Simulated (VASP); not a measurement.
# Cu3Pd (Pm-3m) in VASP: further runs

The runs below take Cu3Pd through relaxation of the atoms, with r2SCAN.

All numbers are computed with VASP 6.6.1; they aren't measurements. Logs are shortened: lines on timing, memory, paths and dates and some standing lists are left out, and cuts for length are marked.

### Step 1. The cell of the first run

Symmetry: Pm-3m, No. 221, cubic system. The conventional cell has a = 3.626 Å, b = 3.626 Å, c = 3.626 Å, α = 90.00°, β = 90.00°, γ = 90.00°. Cu (site symmetry 4/mmm) has 8 Cu at 2.56 Å and 4 Pd at 2.56 Å within 3.4 Å. Pd (site symmetry m-3m) has 12 Cu at 2.56 Å within 3.4 Å.

### Step 2. Relaxation of the atoms, r2SCAN

Contents of POSCAR:

```
Cu3Pd
1.0
    3.6260963200      0.0000000000      0.0000000000
    0.0000000000      3.6260963200      0.0000000000
    0.0000000000      0.0000000000      3.6260963200
Cu Pd
3 1
Direct
    0.0000000000      0.5000000000      0.5000000000
    0.5000000000      0.0000000000      0.5000000000
    0.5000000000      0.5000000000      0.0000000000
    0.0000000000      0.0000000000      0.0000000000
```

Contents of INCAR.step1:

```
SYSTEM = Cu3Pd
PREC = Accurate
ENCUT = 520
ISMEAR = -1
SIGMA = 0.1
LREAL = .FALSE.
LASPH = .TRUE.
NELM = 100
GGA = PE
ALGO = Normal
EDIFF = 1E-4
LWAVE = .TRUE.
LCHARG = .FALSE.
```

Contents of INCAR.step2:

```
SYSTEM = Cu3Pd
PREC = Accurate
ENCUT = 520
EDIFF = 1E-7
ISMEAR = -1
SIGMA = 0.1
LREAL = .FALSE.
LASPH = .TRUE.
NELM = 100
ALGO = Normal
ISIF = 2
LWAVE = .FALSE.
LCHARG = .FALSE.
METAGGA = R2SCAN
LMIXTAU = .TRUE.
IBRION = 2
NSW = 50
EDIFFG = -0.01
ISTART = 1
```

Contents of KPOINTS:

```
regular mesh
0
G
  9 9 9
  0 0 0
```

Potentials or basis: VASP PAW PBE potentials, release 64 (Cu, Pd).

Started as:

```console
$ cat potpaw_PBE.64/Cu/POTCAR potpaw_PBE.64/Pd/POTCAR > POTCAR
$ cp INCAR.step1 INCAR
$ mpirun -np 1 vasp_std > vasp.out
$ cp INCAR.step2 INCAR
$ mpirun -np 1 vasp_std > vasp.out
```

OUTCAR:

```text
SYSTEM = Cu3Pd
   PREC = Accurate
   ENCUT = 520
   EDIFF = 1E-7
   ISMEAR = -1
   LREAL = .FALSE.
   LASPH = .TRUE.
   NELM = 100
   ISIF = 2
   METAGGA = R2SCAN
   IBRION = 2
   NSW = 50
   EDIFFG = -0.01
   ISTART = 1

 ion  position               nearest neighbor table
   1  0.000  0.500  0.500-   2 2.56   3 2.56   4 2.56   3 2.56   4 2.56   2 2.56   4 2.56   4 2.56
                             2 2.56   3 2.56   3 2.56   2 2.56
   2  0.500  0.000  0.500-   1 2.56   3 2.56   4 2.56   3 2.56   4 2.56   1 2.56   3 2.56   3 2.56
                             1 2.56   4 2.56   4 2.56   1 2.56
   3  0.500  0.500  0.000-   1 2.56   2 2.56   4 2.56   1 2.56   2 2.56   2 2.56   4 2.56   2 2.56
                             1 2.56   4 2.56   1 2.56   4 2.56
   4  0.000  0.000  0.000-   1 2.56   2 2.56   3 2.56   1 2.56   2 2.56   1 2.56   3 2.56   1 2.56
                             2 2.56   3 2.56   2 2.56   3 2.56

  LATTYP: Found a simple cubic cell.
 ALAT       =     3.6260963200

  Lattice vectors:

 A1 = (   3.6260963200,   0.0000000000,   0.0000000000)
 A2 = (   0.0000000000,   3.6260963200,   0.0000000000)
 A3 = (   0.0000000000,   0.0000000000,   3.6260963200)

Analysis of symmetry for initial positions (statically):
=====================================================================
 Subroutine PRICEL returns:
 Original cell was already a primitive cell.

 Routine SETGRP: Setting up the symmetry group for a
 simple cubic supercell.

 Subroutine GETGRP returns: Found 48 space group operations
 (whereof 48 operations were pure point group operations)
 out of a pool of 48 trial point group operations.

The static configuration has the point symmetry O_h .

Analysis of symmetry for dynamics (positions and initial velocities):
=====================================================================
 Subroutine PRICEL returns:
 Original cell was already a primitive cell.

 Routine SETGRP: Setting up the symmetry group for a
 simple cubic supercell.

 Subroutine GETGRP returns: Found 48 space group operations
 (whereof 48 operations were pure point group operations)
 out of a pool of 48 trial point group operations.

The dynamic configuration has the point symmetry O_h .

 Subroutine INISYM returns: Found 48 space group operations
 (whereof 48 operations are pure point group operations),
 and found     1 'primitive' translations

----------------------------------------------------------------------------------------

                                     Primitive cell

  volume of cell :      47.6780

[... 95 lines left out ...]
   NSW    =     50    number of steps for IOM
   IBRION =      2    ionic relax: 0-MD 1-quasi-New 2-CG
   NFREE  =      1    steps in history (QN), initial steepest desc. (CG)
   ISIF   =      2    stress and relaxation
   ISYM   =      2    0-nonsym 1-usesym 2-fastsym
   POTIM  = 0.5000    time-step for ionic-motion
   TEBEG  =    0.0;   TEEND  =   0.0 temperature during run
   PSTRESS=    0.0 pullay stress
   NELECT =      43.0000    total number of electrons
   NUPDOWN=      -1.0000    fix difference up-down
   EMIN   =  10.00;   EMAX   =-10.00  energy-range for DOS
   EFERMI =   0.00;   METHOD = LEGACY
   ISMEAR =    -1;   SIGMA  =   0.10  broadening in eV -4-tet -1-fermi 0-gaus
   EFERMI_NEDOS =   21; number of points for ismear=-14 and -15
   IALGO  =     38    algorithm
   IMIX   =      4    mixing-type and parameters
     AMIX     =   0.40;   BMIX     =  1.00
     AMIX_MAG =   1.60;   BMIX_MAG =  1.00
  volume/ion in A,a.u.               =      11.92        80.44
  Fermi-wavevector in a.u.,A,eV,Ry     =   1.581703  2.988986 34.038850  2.501785
  Thomas-Fermi vector in A             =   2.681738
   LORBIT       =      0    0 simple, 1 ext, 2 COOP (PROOUT), +10 PAW based schemes
   METAGGA = R2SCAN    functional components
   LHFCALC =     F    Hartree Fock is set to
   AEXX    =    0.0000 exact exchange contribution
   IVDW    =     0    specifies the selected vdW correction
   LEPSILON=     F    determine dielectric tensor
   LRPA    =     F    only Hartree local field effects (RPA)
 conjugate gradient relaxation of ions
 non-spin polarized calculation
  energy-cutoff  :      520.00
  volume of cell :       47.68
 maximum number of plane-waves:      1310
 NGX is ok and might be reduce to    28
   NGX = 13   NGY = 13   NGZ = 13

 number of electron      42.9999965 magnetization

 Free energy of the ion-electron system (eV)
  ---------------------------------------------------
  ext. energy  EPLUGINS =         0.00000000
  ---------------------------------------------------
  free energy    TOTEN  =       -55.81276786 eV

  energy without entropy =      -55.76880973  energy(sigma->0) =      -55.79078880

 E-fermi :   8.6573     XC(G=0): -14.1885

 val. band max:        8.6186006035   @ k =   0.2222   0.0000   0.0000
 cond. band min:       8.6656833659   @ k =   0.4444   0.3333   0.3333
 fundamental gap:      0.0470827624
 Fermi energy:         8.6572755427

 k-point     1 :       0.0000    0.0000    0.0000
  band No.  band energies     occupation
      1      -0.6071      2.00000
      2       2.9416      2.00000
      3       2.9416      2.00000
      4       3.7563      2.00000
      5       3.7563      2.00000
      6       3.7563      2.00000
[... 661 lines left out ...]
     24      11.8467      0.00000
     25      15.8958      0.00000

 [... further k-points ...]

------------------------ aborting loop because EDIFF is reached ----------------------------------------

  FORCE on cell =-STRESS in cart. coord.  units (eV):
  Direction    XX          YY          ZZ          XY          YZ          ZX
  --------------------------------------------------------------------------------------
  -------------------------------------------------------------------------------------
  Total        2.4199299      2.4199299      2.4199299      0.0000000     -0.0000000      0.0000000
  in kB       81.3196230     81.3196230     81.3196230      0.0000000     -0.0000000      0.0000000
  external PRESSURE =      81.3196230 kB  Pullay stress =       0.0000000 kB

 VOLUME and BASIS-vectors are now :
 -----------------------------------------------------------------------------
  energy-cutoff  :      520.00
  volume of cell :       47.68
      direct lattice vectors                 reciprocal lattice vectors
     3.626096320  0.000000000  0.000000000     0.275778664  0.000000000  0.000000000
     0.000000000  3.626096320  0.000000000     0.000000000  0.275778664  0.000000000
     0.000000000  0.000000000  3.626096320     0.000000000  0.000000000  0.275778664

 POSITION                                       TOTAL-FORCE (eV/Angst)
 -----------------------------------------------------------------------------------
      0.00000      1.81305      1.81305         0.000000      0.000000      0.000000
      1.81305      0.00000      1.81305         0.000000      0.000000      0.000000
      1.81305      1.81305      0.00000         0.000000      0.000000      0.000000
      0.00000      0.00000      0.00000         0.000000      0.000000      0.000000
 -----------------------------------------------------------------------------------
    total drift:                                0.000000      0.000000      0.000000

  FREE ENERGIE OF THE ION-ELECTRON SYSTEM (eV)
  ---------------------------------------------------
  free  energy   TOTEN  =       -55.8127678625 eV

  energy  without entropy=      -55.7688097281  energy(sigma->0) =      -55.79078880

 reached required accuracy - stopping structural energy minimisation
```

OUTCAR.step1:

```text
SYSTEM = Cu3Pd
   PREC = Accurate
   ENCUT = 520
   ISMEAR = -1
   LREAL = .FALSE.
   LASPH = .TRUE.
[... 904 lines left out ...]
      1.81305      0.00000      1.81305         0.000000      0.000000      0.000000
      1.81305      1.81305      0.00000         0.000000      0.000000      0.000000
      0.00000      0.00000      0.00000         0.000000      0.000000      0.000000
 -----------------------------------------------------------------------------------
    total drift:                                0.000000      0.000000      0.000000

  FREE ENERGIE OF THE ION-ELECTRON SYSTEM (eV)
  ---------------------------------------------------
  free  energy   TOTEN  =       -16.6674305402 eV

  energy  without entropy=      -16.6197602179  energy(sigma->0) =      -16.64359538
```

OSZICAR.step1:

```text
N       E                     dE             d eps       ncg     rms          rms(c)
DAV:   1     0.337975868876E+03    0.33798E+03   -0.19606E+04  1838   0.279E+03
DAV:   2     0.113355366909E+02   -0.32664E+03   -0.31997E+03  1753   0.449E+02
DAV:   3    -0.189805249223E+02   -0.30316E+02   -0.29254E+02  2211   0.177E+02
DAV:   4    -0.199121115071E+02   -0.93159E+00   -0.92507E+00  2561   0.339E+01
DAV:   5    -0.199279732721E+02   -0.15862E-01   -0.15847E-01  2628   0.345E+00    0.181E+01
DAV:   6    -0.199658925926E+02   -0.37919E-01   -0.50905E+01  2027   0.192E+02    0.126E+01
DAV:   7    -0.167676901942E+02    0.31982E+01   -0.22831E+01  2238   0.108E+02    0.310E+00
DAV:   8    -0.166936263464E+02    0.74064E-01   -0.98812E-01  2229   0.115E+01    0.207E+00
DAV:   9    -0.166712549314E+02    0.22371E-01   -0.13507E-01  2499   0.484E+00    0.524E-01
DAV:  10    -0.166677984142E+02    0.34565E-02   -0.32728E-02  2411   0.257E+00    0.251E-01
DAV:  11    -0.166675166526E+02    0.28176E-03   -0.22064E-03  2156   0.101E+00    0.132E-01
DAV:  12    -0.166674074095E+02    0.10924E-03   -0.68928E-04  1670   0.638E-01    0.317E-02
DAV:  13    -0.166674305402E+02   -0.23131E-04   -0.30063E-04  1296   0.199E-01
   1 F= -.16667431E+02 E0= -.16643595E+02  d E =-.476703E-01
```

It took 2.8 min on 1 thread of Intel Xeon 8259CL, shared host; peak memory 0.19 GiB.

What came out:

| Quantity | Value |
| --- | --- |
| Free energy | -55.8128 eV |
| Pressure after relaxing | 8.1 GPa |
| Band gap on the k mesh | zero (an odd number of electrons rules out a gap without spin polarisation) |

Final structure:
```
CELL_PARAMETERS angstrom
3.62610 0.00000 0.00000
0.00000 3.62610 0.00000
0.00000 0.00000 3.62610
ATOMIC_POSITIONS crystal
Cu 0.00000 0.50000 0.50000
Cu 0.50000 0.00000 0.50000
Cu 0.50000 0.50000 0.00000
Pd 0.00000 0.00000 0.00000
```

Caveat: the relaxation stopped at its first step, so nothing moved; the PAW data sets were made with another functional, which shifts forces and pressure a little.

### Step 3. Relaxation of the atoms, r2SCAN

This run uses another cell than the first one, of 12.91 Å³/atom.

Contents of POSCAR:

```
Cu3Pd
1.0
    3.7241460500      0.0000000000      0.0000000000
    0.0000000000      3.7241460500      0.0000000000
    0.0000000000      0.0000000000      3.7241460500
Cu Pd
3 1
Direct
    0.0000000000      0.5000000000      0.5000000000
    0.5000000000      0.0000000000      0.5000000000
    0.5000000000      0.5000000000      0.0000000000
    0.0000000000      0.0000000000      0.0000000000
```

Contents of INCAR.step1:

```
SYSTEM = Cu3Pd
PREC = Accurate ; ENCUT = 520
ISMEAR = -1 ; SIGMA = 0.1
LREAL = .False. ; LASPH = .True.
NELM = 100 ; GGA = PE
ALGO = Normal ; EDIFF = 1E-4
LWAVE = .True. ; LCHARG = .False.
```

Contents of INCAR.step2:

```
SYSTEM = Cu3Pd
PREC = Accurate ; ENCUT = 520
EDIFF = 1E-6 ; ISMEAR = -1
SIGMA = 0.1 ; LREAL = .False.
LASPH = .True. ; NELM = 100
ALGO = Normal ; ISIF = 2
LWAVE = .False. ; LCHARG = .False.
METAGGA = R2SCAN ; LMIXTAU = .True.
IBRION = 2 ; NSW = 50
EDIFFG = -0.01 ; ISTART = 1
```

Contents of KPOINTS:

```
regular mesh
0
Gamma
  9 9 9
  0 0 0
```

Potentials or basis: VASP PAW PBE potentials, release 64 (Cu, Pd).

Started as:

```console
$ cat potpaw_PBE.64/Cu/POTCAR potpaw_PBE.64/Pd/POTCAR > POTCAR
$ cp INCAR.step1 INCAR
$ mpirun -np 1 vasp_std > vasp.out
$ cp INCAR.step2 INCAR
$ mpirun -np 1 vasp_std > vasp.out
```

Run time: 2.4 min. Hardware: 1 thread of Intel Xeon 8259CL, shared host; peak memory 0.19 GiB.

The run converged. Its results:

| Item | Value |
| --- | --- |
| Free energy | -55.8352 eV |
| Pressure after relaxing | -5.5 GPa |
| Band gap on the k mesh | zero (an odd number of electrons rules out a gap without spin polarisation) |

Final structure:
```
Cu Pd
1.0
     3.72415    0.00000    0.00000
     0.00000    3.72415    0.00000
     0.00000    0.00000    3.72415
Cu Pd
3 1
Cartesian
  0.0000 1.8621 1.8621
  1.8621 0.0000 1.8621
  1.8621 1.8621 0.0000
  0.0000 0.0000 0.0000
```

Levels at points of the mesh, in eV from the Fermi level:
```tsv
k point	band 17	band 18	band 19	band 20	band 21	band 22	band 23	band 24	band 25
(0.00, 0.00, 0.00)	-0.94	-0.94	-0.50	-0.50	-0.50	2.25	2.25	2.25	8.40
```

Caveat: the relaxation stopped at its first step, so nothing moved; the PAW data sets were made with another functional, which shifts forces and pressure a little.

The gap in the log of VASP goes by the Fermi energy; the results here count the filled bands.